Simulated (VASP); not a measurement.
# Lattice of CrB2 across functionals and dispersion corrections, part 7 of 8

Aim: relax CrB2 at several levels and hold each cell against experiment. The start is a cell from a database of measured crystal structures.

VASP 6.6.1, plane waves and PAW; the level of theory is named at each step.

Still holding for the runs below: The magnetic order is the lowest of the few collinear ones that converged above; longer or canted patterns were not tried. The cell is doubled for it, so bands and modes from the zone boundary of the chemical cell fold onto Γ and the labels are those of the larger cell.

So far. Step 8 (Relaxation with PBEsol): It ends at 7.405 Å³/atom, -5.3 % from the start, with 0.14 GPa left. The conventional cell has a = 2.986 and c = 2.878 Å. The largest moment is 1.11 μB. Step 9 (Relaxation with r2SCAN): It ends at 7.882 Å³/atom, +0.8 % from the start, with 0.03 GPa left. The conventional cell has a = 3.011 and c = 3.013 Å. The largest moment is 2.33 μB.

### Step 10. Relaxation with r2SCAN + rVV10

This step: r2SCAN with rVV10, spin-polarised from an antiferromagnetic start; plane waves and PAW (Cr_pv, B) (VASP 6.6.1).

LUSE_VDW switches on a nonlocal correlation term for dispersion.

The input, INCAR:

```
SYSTEM = CrB2
PREC = Accurate
ENCUT = 520
EDIFF = 1E-06
NELM = 100
ISMEAR = -1
SIGMA = 0.05
LREAL = .FALSE.
ALGO = Normal
METAGGA = R2SCAN
LUSE_VDW = .TRUE.
IVDW_NL = 2
BPARAM = 11.95
CPARAM = 0.0093
LASPH = .TRUE.
NBANDS = 27
ISPIN = 2
MAGMOM = 2.76 -2.76 0 0 0 0
LMAXMIX = 4
LORBIT = 11
LWAVE = .FALSE.
LCHARG = .FALSE.
KPAR = 8
IBRION = 2
NSW = 60
ISIF = 3
EDIFFG = -0.01
```

The input, POSCAR:

```
CrB2
1.0
    2.9700000000      0.0000000000      0.0000000000
   -1.4850000000      2.5720954492      0.0000000000
    0.0000000000      0.0000000000      6.1400000000
Cr B
2 4
Direct
    0.0000000000      0.0000000000      0.0000000000
    0.0000000000      0.0000000000      0.5000000000
    0.3333333333      0.6666666667      0.2500000000
    0.3333333333      0.6666666667      0.7500000000
    0.6666666667      0.3333333333      0.2500000000
    0.6666666667      0.3333333333      0.7500000000
```

The input, KPOINTS:

```
Automatic mesh
0
Gamma
10 10 5
0 0 0
```

PAW data sets: Cr_pv and B (PBE family, release 64).

The run is started by

```
$ mpirun -np 8 vasp_std
```

Output:

```text
[banner, memory and clock lines left out]
running    8 mpi-ranks, on    1 nodes
[...]
[... a notice as in an earlier step ...]

|                                                                             |
|               ----> ADVICE to this user running VASP <----                  |
|                                                                             |
|     You have switched on vdW-DFT.                                           |
|     This routine was written and supplied by Jiri Klimes. We recommend      |
|     that you carefully read and cite the following publications:            |
|       J. Klimes, D.R. Bowler, A. Michelides                                 |
|          J. Phys.: Cond Matt. 22 022201 (2010)                              |
|       J. Klimes, D.R. Bowler, A. Michelides                                 |
|          Phys. Rev. B. 83, 195131 (2011)                                    |
|     and references therein.                                                 |
[...]
Total rVV10 correction in eV:      0.5643163    37.5856009
Total rVV10 correction in eV:      0.5643163    37.5856009
Total rVV10 correction in eV:      0.5643163    37.5856009
Total rVV10 correction in eV:      0.5643163    37.5856009
Total rVV10 correction in eV:      0.5643159    37.5856009
Total rVV10 correction in eV:      0.5643159    37.5856009
Total rVV10 correction in eV:      0.5643159    37.5856009
Total rVV10 correction in eV:      0.5643159    37.5856009
Total rVV10 correction in eV:      0.5643159    37.5856009
Total rVV10 correction in eV:      0.5643159    37.5856009
Total rVV10 correction in eV:      0.5643159    37.5856009
Total rVV10 correction in eV:      0.5643159    37.5856009
   1 F= -.60929628E+02 E0= -.60917784E+02  d E =-.609296E+02  mag=    -0.0000
[...]
2 F= -.60967251E+02 E0= -.60957019E+02  d E =-.376230E-01  mag=    -0.0000
[...]
3 F= -.60971675E+02 E0= -.60961087E+02  d E =-.420467E-01  mag=     0.0000
[...]
4 F= -.60979316E+02 E0= -.60968894E+02  d E =-.764136E-02  mag=    -0.0000
 trial-energy change:   -0.007641  1 .order   -0.007512   -0.014903   -0.000121
 step:   0.9573(harm=  0.9577)  dis= 0.00000  next Energy=   -60.979317 (dE=-0.764E-02)
 reached required accuracy - stopping structural energy minimisation
```

Run time: 7.7 min. Hardware: 8 MPI ranks of AMD EPYC 7R43, shared host; peak memory 2.9 GiB; 61 min of CPU time.

OUTCAR, selected parts (step 10):

```text
  Total        0.0078219      0.0078219     -0.0124618      0.0000000      0.0000000     -0.0000000
  in kB        0.2664069      0.2664069     -0.4244396      0.0000000      0.0000000     -0.0000000
  external PRESSURE =       0.0361247 kB  Pullay stress =       0.0000000 kB

 POSITION                                       TOTAL-FORCE (eV/Angst)
 -----------------------------------------------------------------------------------
     -0.00000      0.00000     -0.00000         0.000000      0.000000      0.000000
      0.00000      0.00000      3.00196         0.000000      0.000000      0.000000
     -0.00000      1.73658      1.50098        -0.000000     -0.000000      0.000000
     -0.00000      1.73658      4.50293        -0.000000     -0.000000      0.000000
      1.50392      0.86829      1.50098         0.000000      0.000000     -0.000000
      1.50392      0.86829      4.50293         0.000000      0.000000     -0.000000
 -----------------------------------------------------------------------------------
    total drift:                               -0.000000      0.000000      0.000000

  FREE ENERGIE OF THE ION-ELECTRON SYSTEM (eV)
  ---------------------------------------------------
  free  energy   TOTEN  =       -60.9793160513 eV

  energy  without entropy=      -60.9584711499  energy(sigma->0) =      -60.96889360

 magnetization (x)
# of ion       s       p       d       tot
------------------------------------------
    1        0.042   0.023   2.236   2.300
    2       -0.042  -0.023  -2.236  -2.300
    3        0.000   0.000   0.000   0.000
    4        0.000   0.000   0.000   0.000
    5        0.000   0.000   0.000   0.000
    6        0.000   0.000   0.000   0.000
--------------------------------------------------
tot          0.000   0.000   0.000   0.000

[... 2 parts as in an earlier step ...]

[... 2 further parts left out ...]
[key lines of the parts left out:]
E-fermi :  10.0986
```

The steps of the relaxation:

```csv
step,energy less that of the first step (eV),largest force (eV/Å),pressure (GPa),volume (Å³)
1,0.0000,0.0000,3.20,46.90
2,-0.0376,0.0000,-4.25,47.95
3,-0.0420,0.0000,-2.44,47.69
4,-0.0497,0.0000,0.00,47.04
```

```csv
cell as run,before,after,change
a (Å),2.970,3.008,+1.3 %
b (Å),2.970,3.008,+1.3 %
c (Å),6.140,6.004,-2.2 %
volume (Å³/atom),7.82,7.84,+0.3 %
```

The relaxed structure:

```cif
data_structure
_symmetry_space_group_name_H-M 'P 1'
_symmetry_Int_Tables_number 1
_cell_length_a 3.0078
_cell_length_b 3.0078
_cell_length_c 6.0039
_cell_angle_alpha 90.000
_cell_angle_beta 90.000
_cell_angle_gamma 120.000
_cell_volume 47.04
loop_
_atom_site_label
_atom_site_type_symbol
_atom_site_fract_x
_atom_site_fract_y
_atom_site_fract_z
_atom_site_occupancy
Cr1 Cr 0.00000 0.00000 0.00000 1
Cr2 Cr 0.00000 0.00000 0.50000 1
B3 B 0.33333 0.66667 0.25000 1
B4 B 0.33333 0.66667 0.75000 1
B5 B 0.66667 0.33333 0.25000 1
B6 B 0.66667 0.33333 0.75000 1
```

It ends at 7.840 Å³/atom, +0.3 % from the start, with 0.00 GPa left. The conventional cell has a = 3.008 and c = 3.002 Å. The largest moment is 2.30 μB. Against plain r2SCAN, the dispersion term moves a by -0.1 % and c by -0.4 %.

### Step 11. Relaxation with optB88-vdW

This step: optB88-vdW, spin-polarised from an antiferromagnetic start; plane waves and PAW (Cr_pv, B) (VASP 6.6.1).

optB88-vdW pairs nonlocal correlation with a B88-type exchange refitted to the binding of molecular dimers.

INCAR: that of step 10 with these lines changed.

```diff
@@ -9,7 +9,7 @@
 ALGO = Normal
-METAGGA = R2SCAN
+GGA = BO
+AGGAC = 0
 LUSE_VDW = .TRUE.
-IVDW_NL = 2
-BPARAM = 11.95
-CPARAM = 0.0093
+PARAM1 = 0.1833333333
+PARAM2 = 0.22
 LASPH = .TRUE.
```

POSCAR is that of step 10.

KPOINTS is that of step 10.

The run is started by

```
$ mpirun -np 8 vasp_std
```

Output:

```text
[banner, memory and clock lines left out]
running    8 mpi-ranks, on    1 nodes
[...]
[... a notice as in an earlier step ...]

 [... a notice as in an earlier step ...]

 [... a notice as in an earlier step ...]

 LDA part: xc-table for (Slater+PW92), standard interpolation
 POSCAR, INCAR and KPOINTS ok, starting setup
[...]
entering main loop
       N       E                     dE             d eps       ncg     rms          rms(c)
DAV:   1     0.354046888813E+03    0.35405E+03   -0.18870E+04  4544   0.146E+03
DAV:   2    -0.271018021875E+02   -0.38115E+03   -0.36678E+03  4548   0.433E+02
DAV:   3    -0.488243928078E+02   -0.21723E+02   -0.21134E+02  5393   0.106E+02
DAV:   4    -0.494035804141E+02   -0.57919E+00   -0.56972E+00  5441   0.153E+01
[...]
DAV:  15    -0.384308948540E+02   -0.34182E-04   -0.43596E-04  5414   0.128E-01    0.239E-02
DAV:  16    -0.384308963267E+02   -0.14727E-05   -0.15944E-05  5904   0.268E-02    0.147E-02
DAV:  17    -0.384308968468E+02   -0.52011E-06   -0.85549E-06  4564   0.175E-02
   1 F= -.38430897E+02 E0= -.38403877E+02  d E =-.384309E+02  mag=    -0.0000
[... from here on, the cycles between the ionic steps are left out ...]
   2 F= -.38486591E+02 E0= -.38461911E+02  d E =-.556945E-01  mag=     0.0000
   3 F= -.38491584E+02 E0= -.38467844E+02  d E =-.606869E-01  mag=    -0.0000
   4 F= -.38493751E+02 E0= -.38471281E+02  d E =-.216698E-02  mag=    -0.0000
   5 F= -.38495840E+02 E0= -.38472941E+02  d E =-.425581E-02  mag=    -0.0000
[...]
reached required accuracy - stopping structural energy minimisation
```

The job ended after 3.9 min (8 MPI ranks; peak memory 3.3 GiB).

OUTCAR, selected parts (step 11):

```text
  Total       -0.0016322     -0.0016322     -0.0174717      0.0000000      0.0000000     -0.0000000
  in kB       -0.0569116     -0.0569116     -0.6091893      0.0000000      0.0000000     -0.0000000
  external PRESSURE =      -0.2410042 kB  Pullay stress =       0.0000000 kB

 POSITION                                       TOTAL-FORCE (eV/Angst)
 -----------------------------------------------------------------------------------
      0.00000      0.00000      0.00000        -0.000000     -0.000000     -0.000000
      0.00000      0.00000      2.95743        -0.000000     -0.000000      0.000000
     -0.00000      1.72922      1.47871         0.000000     -0.000000     -0.000000
     -0.00000      1.72922      4.43614         0.000000     -0.000000     -0.000000
      1.49754      0.86461      1.47871        -0.000000      0.000000      0.000000
      1.49754      0.86461      4.43614        -0.000000      0.000000      0.000000
 -----------------------------------------------------------------------------------
    total drift:                               -0.000000      0.000000      0.000000

  FREE ENERGIE OF THE ION-ELECTRON SYSTEM (eV)
  ---------------------------------------------------
  free  energy   TOTEN  =       -38.4958395516 eV

  energy  without entropy=      -38.4500420791  energy(sigma->0) =      -38.47294082

 magnetization (x)
# of ion       s       p       d       tot
------------------------------------------
    1        0.008   0.009   1.323   1.341
    2       -0.008  -0.009  -1.323  -1.341
    3        0.000   0.000   0.000   0.000
    4        0.000   0.000   0.000   0.000
    5        0.000   0.000   0.000   0.000
    6        0.000   0.000   0.000   0.000
--------------------------------------------------
tot          0.000   0.000   0.000   0.000

[... 2 parts as in an earlier step ...]

[... 2 further parts left out ...]
[key lines of the parts left out:]
E-fermi :  10.5063
```

It ends at 7.658 Å³/atom, -2.0 % from the start, with -0.02 GPa left. The conventional cell has a = 2.995 and c = 2.957 Å. The largest moment is 1.34 μB.

### Step 12. Relaxation with SCAN

This step: SCAN, spin-polarised from an antiferromagnetic start; plane waves and PAW (Cr_pv, B) (VASP 6.6.1).

SCAN adds the kinetic-energy density; it is numerically more delicate than r2SCAN.

INCAR: that of step 11 with these lines changed.

```diff
@@ -9,7 +9,3 @@
 ALGO = Normal
-GGA = BO
-AGGAC = 0
-LUSE_VDW = .TRUE.
-PARAM1 = 0.1833333333
-PARAM2 = 0.22
+METAGGA = SCAN
 LASPH = .TRUE.
```

POSCAR is that of step 11.

KPOINTS is that of step 11.

The run is started by

```
$ mpirun -np 8 vasp_std
```

Output:

```text
[... set-up lines as in an earlier step ...]
 entering main loop
       N       E                     dE             d eps       ncg     rms          rms(c)
DAV:   1     0.331781931081E+03    0.33178E+03   -0.19302E+04  4544   0.150E+03
DAV:   2    -0.629133485918E+02   -0.39470E+03   -0.38064E+03  4542   0.448E+02
DAV:   3    -0.851841407672E+02   -0.22271E+02   -0.21673E+02  5469   0.110E+02
DAV:   4    -0.857476834879E+02   -0.56354E+00   -0.55779E+00  5467   0.157E+01
[...]
DAV:  18    -0.689212823488E+02    0.13087E-04   -0.46927E-07  2961   0.500E-03    0.402E-03
DAV:  19    -0.689212874964E+02   -0.51476E-05   -0.11810E-07  2901   0.312E-03    0.199E-03
DAV:  20    -0.689212865909E+02    0.90551E-06   -0.64874E-08  2814   0.202E-03
   1 F= -.68921287E+02 E0= -.68910083E+02  d E =-.689213E+02  mag=    -0.0000
[...]
2 F= -.68956768E+02 E0= -.68947048E+02  d E =-.354813E-01  mag=    -0.0000
[...]
3 F= -.68959350E+02 E0= -.68949360E+02  d E =-.380634E-01  mag=    -0.0000
[...]
4 F= -.68965420E+02 E0= -.68955581E+02  d E =-.607038E-02  mag=    -0.0000
[...]
5 F= -.68965424E+02 E0= -.68955585E+02  d E =-.607381E-02  mag=    -0.0000
[...]
6 F= -.68965423E+02 E0= -.68955621E+02  d E =0.362253E-06  mag=     0.0000
 trial-energy change:    0.000000  1 .order   -0.000019   -0.000063    0.000024
 step:   0.3812(harm=  0.6924)  dis= 0.00000  next Energy=   -68.965435 (dE=-0.113E-04)
 reached required accuracy - stopping structural energy minimisation
```

Run time: 7.4 min. Hardware: 8 MPI ranks; peak memory 1.9 GiB.

From OUTCAR (step 12):

```text
  Total       -0.0260590     -0.0260590      0.0029631      0.0000000      0.0000000      0.0000000
  in kB       -0.8864415     -0.8864415      0.1007956      0.0000000      0.0000000      0.0000000
  external PRESSURE =      -0.5573624 kB  Pullay stress =       0.0000000 kB

 POSITION                                       TOTAL-FORCE (eV/Angst)
 -----------------------------------------------------------------------------------
     -1.50371      2.60451      6.01308         0.000000      0.000000     -0.000000
     -1.50371      2.60451      3.00654         0.000000      0.000000     -0.000000
     -0.00000      1.73634      1.50327        -0.000000     -0.000000     -0.000000
     -0.00000      1.73634      4.50981        -0.000000      0.000000     -0.000000
      1.50371      0.86817      1.50327         0.000000     -0.000000      0.000000
      1.50371      0.86817      4.50981         0.000000     -0.000000      0.000000
 -----------------------------------------------------------------------------------
    total drift:                               -0.000000      0.000000      0.000000

  FREE ENERGIE OF THE ION-ELECTRON SYSTEM (eV)
  ---------------------------------------------------
  free  energy   TOTEN  =       -68.9654233927 eV

  energy  without entropy=      -68.9458194000  energy(sigma->0) =      -68.95562140

 magnetization (x)
# of ion       s       p       d       tot
------------------------------------------
    1        0.032   0.029   2.288   2.349
    2       -0.032  -0.029  -2.288  -2.349
    3        0.000   0.000   0.000   0.000
    4        0.000   0.000   0.000   0.000
    5        0.000   0.000   0.000   0.000
    6        0.000   0.000   0.000   0.000
--------------------------------------------------
tot          0.000   0.000  -0.000  -0.000

[... 2 parts as in an earlier step ...]

[... 2 further parts left out ...]
[key lines of the parts left out:]
E-fermi :  10.0371
```

Spin moment in the PAW sphere by atom:

```csv
atom,spin moment in the PAW sphere (μB)
Cr1,2.35
Cr2,-2.35
B3,0.00
B4,0.00
B5,0.00
B6,0.00
```

It ends at 7.850 Å³/atom, +0.4 % from the start, with -0.06 GPa left. The conventional cell has a = 3.007 and c = 3.007 Å. The largest moment is 2.35 μB.

### Step 13. Relaxation with BLYP + D3(BJ)

This step: BLYP with D3(BJ), spin-polarised from an antiferromagnetic start; plane waves and PAW (Cr_pv, B) (VASP 6.6.1).

BLYP comes from molecular chemistry and underbinds dense solids. A dispersion term adds the long-range attraction that semilocal functionals lack. D3 with Becke-Johnson damping keeps a finite attraction at short range.

INCAR: that of step 12 with these lines changed.

```diff
@@ -9,4 +9,12 @@
 ALGO = Normal
-METAGGA = SCAN
-LASPH = .TRUE.
+GGA = B5
+ALDAX = 1
+AGGAX = 1
+AGGAC = 1
+ALDAC = 0
+IVDW = 12
+VDW_S6 = 1
+VDW_S8 = 2.6996
+VDW_A1 = 0.4298
+VDW_A2 = 4.2359
 NBANDS = 27
@@ -14,2 +22,3 @@
 MAGMOM = 2.76 -2.76 0 0 0 0
+LASPH = .TRUE.
 LMAXMIX = 4
```

POSCAR is that of step 12.

KPOINTS is that of step 12.

The run is started by

```
$ mpirun -np 8 vasp_std
```

Output:

```text
[banner, memory and clock lines left out]
running    8 mpi-ranks, on    1 nodes
[...]
[... a notice as in an earlier step ...]

 [... a notice as in an earlier step ...]

 LDA part: xc-table for (Slater(with rela. corr.)+VWN5), standard interpolation
 POSCAR, INCAR and KPOINTS ok, starting setup
[...]
entering main loop
       N       E                     dE             d eps       ncg     rms          rms(c)
DAV:   1     0.350830127173E+03    0.35083E+03   -0.18872E+04  4544   0.146E+03
DAV:   2    -0.312431729867E+02   -0.38207E+03   -0.36766E+03  4554   0.433E+02
DAV:   3    -0.531829115627E+02   -0.21940E+02   -0.21340E+02  5409   0.107E+02
DAV:   4    -0.537698225198E+02   -0.58691E+00   -0.57934E+00  5442   0.154E+01
[...]
DAV:  15    -0.423065335280E+02   -0.48608E-05   -0.60470E-05  5288   0.607E-02    0.197E-02
DAV:  16    -0.423065342341E+02   -0.70606E-06   -0.14071E-05  5685   0.244E-02    0.123E-02
DAV:  17    -0.423065339169E+02    0.31719E-06   -0.18135E-06  3189   0.734E-03
   1 F= -.46627810E+02 E0= -.46601746E+02  d E =-.466278E+02  mag=    -0.0000
[... from here on, the cycles between the ionic steps are left out ...]
   2 F= -.46708865E+02 E0= -.46683588E+02  d E =-.810551E-01  mag=     0.0000
   3 F= -.46717970E+02 E0= -.46691935E+02  d E =-.901603E-01  mag=    -0.0000
   4 F= -.46734885E+02 E0= -.46710823E+02  d E =-.169148E-01  mag=     0.0000
   5 F= -.46736103E+02 E0= -.46712784E+02  d E =-.181326E-01  mag=     0.0000
[...]
reached required accuracy - stopping structural energy minimisation
```

Run time: 3.4 min. Hardware: 8 MPI ranks; peak memory 2 GiB.

Parts of OUTCAR (step 13):

```text
 Edisp (eV)   -4.55437

 Edisp (eV)   -4.55179

  Total      -0.01423    -0.01423     0.01359     0.00000     0.00000    -0.00000
  in kB      -0.51117    -0.51117     0.48832     0.00000     0.00000    -0.00000
  external pressure =       -0.18 kB  Pullay stress =        0.00 kB

 POSITION                                       TOTAL-FORCE (eV/Angst)
 -----------------------------------------------------------------------------------
      0.00000     -0.00000      0.00000         0.000000      0.000000      0.000000
      0.00000     -0.00000      2.93771         0.000000      0.000000      0.000000
     -0.00000      1.70936      1.46885         0.000000      0.000000      0.000000
     -0.00000      1.70936      4.40656         0.000000      0.000000     -0.000000
      1.48035      0.85468      1.46885        -0.000000     -0.000000     -0.000000
      1.48035      0.85468      4.40656        -0.000000     -0.000000      0.000000
 -----------------------------------------------------------------------------------
    total drift:                               -0.000000      0.000000      0.000000

  FREE ENERGIE OF THE ION-ELECTRON SYSTEM (eV)
  ---------------------------------------------------
  free  energy   TOTEN  =       -46.7361027512 eV

  energy  without entropy=      -46.6894648551  energy(sigma->0) =      -46.71278380

 magnetization (x)
# of ion       s       p       d       tot
------------------------------------------
    1        0.008   0.008   1.255   1.270
    2       -0.008  -0.008  -1.255  -1.270
    3        0.000   0.000   0.000   0.000
    4        0.000   0.000   0.000   0.000
    5        0.000   0.000   0.000   0.000
    6        0.000   0.000   0.000   0.000
--------------------------------------------------
tot          0.000   0.000   0.000   0.000

[... 2 parts as in an earlier step ...]

[... 2 further parts left out ...]
[key lines of the parts left out:]
E-fermi :  11.4534
```

Dispersion corrections of this kind ignore metallic screening and tend to overbind metals.

It ends at 7.434 Å³/atom, -4.9 % from the start, with -0.02 GPa left. The conventional cell has a = 2.961 and c = 2.938 Å. The largest moment is 1.27 μB.

[end of part 7 of 8]

[Lines on the potential files, build, host, timing and source positions are cut from VASP's logs without a mark.]

[Logs are printed without paths, hosts, clocks, repeated set-up lines and the standing remarks that a program may print on its own settings, such as how far it seeks lower states.]

[Hosts, paths, dates, database ids (printed as entryN), source tags and the programs' standing remarks are cut or masked in the printed files.]

[A measured line is paired with the nearest computed mode of its activity, which favours agreement.]

[In band tables of VASP the shares of atoms and orbitals are scaled to a sum of 1 inside the atoms' spheres.]
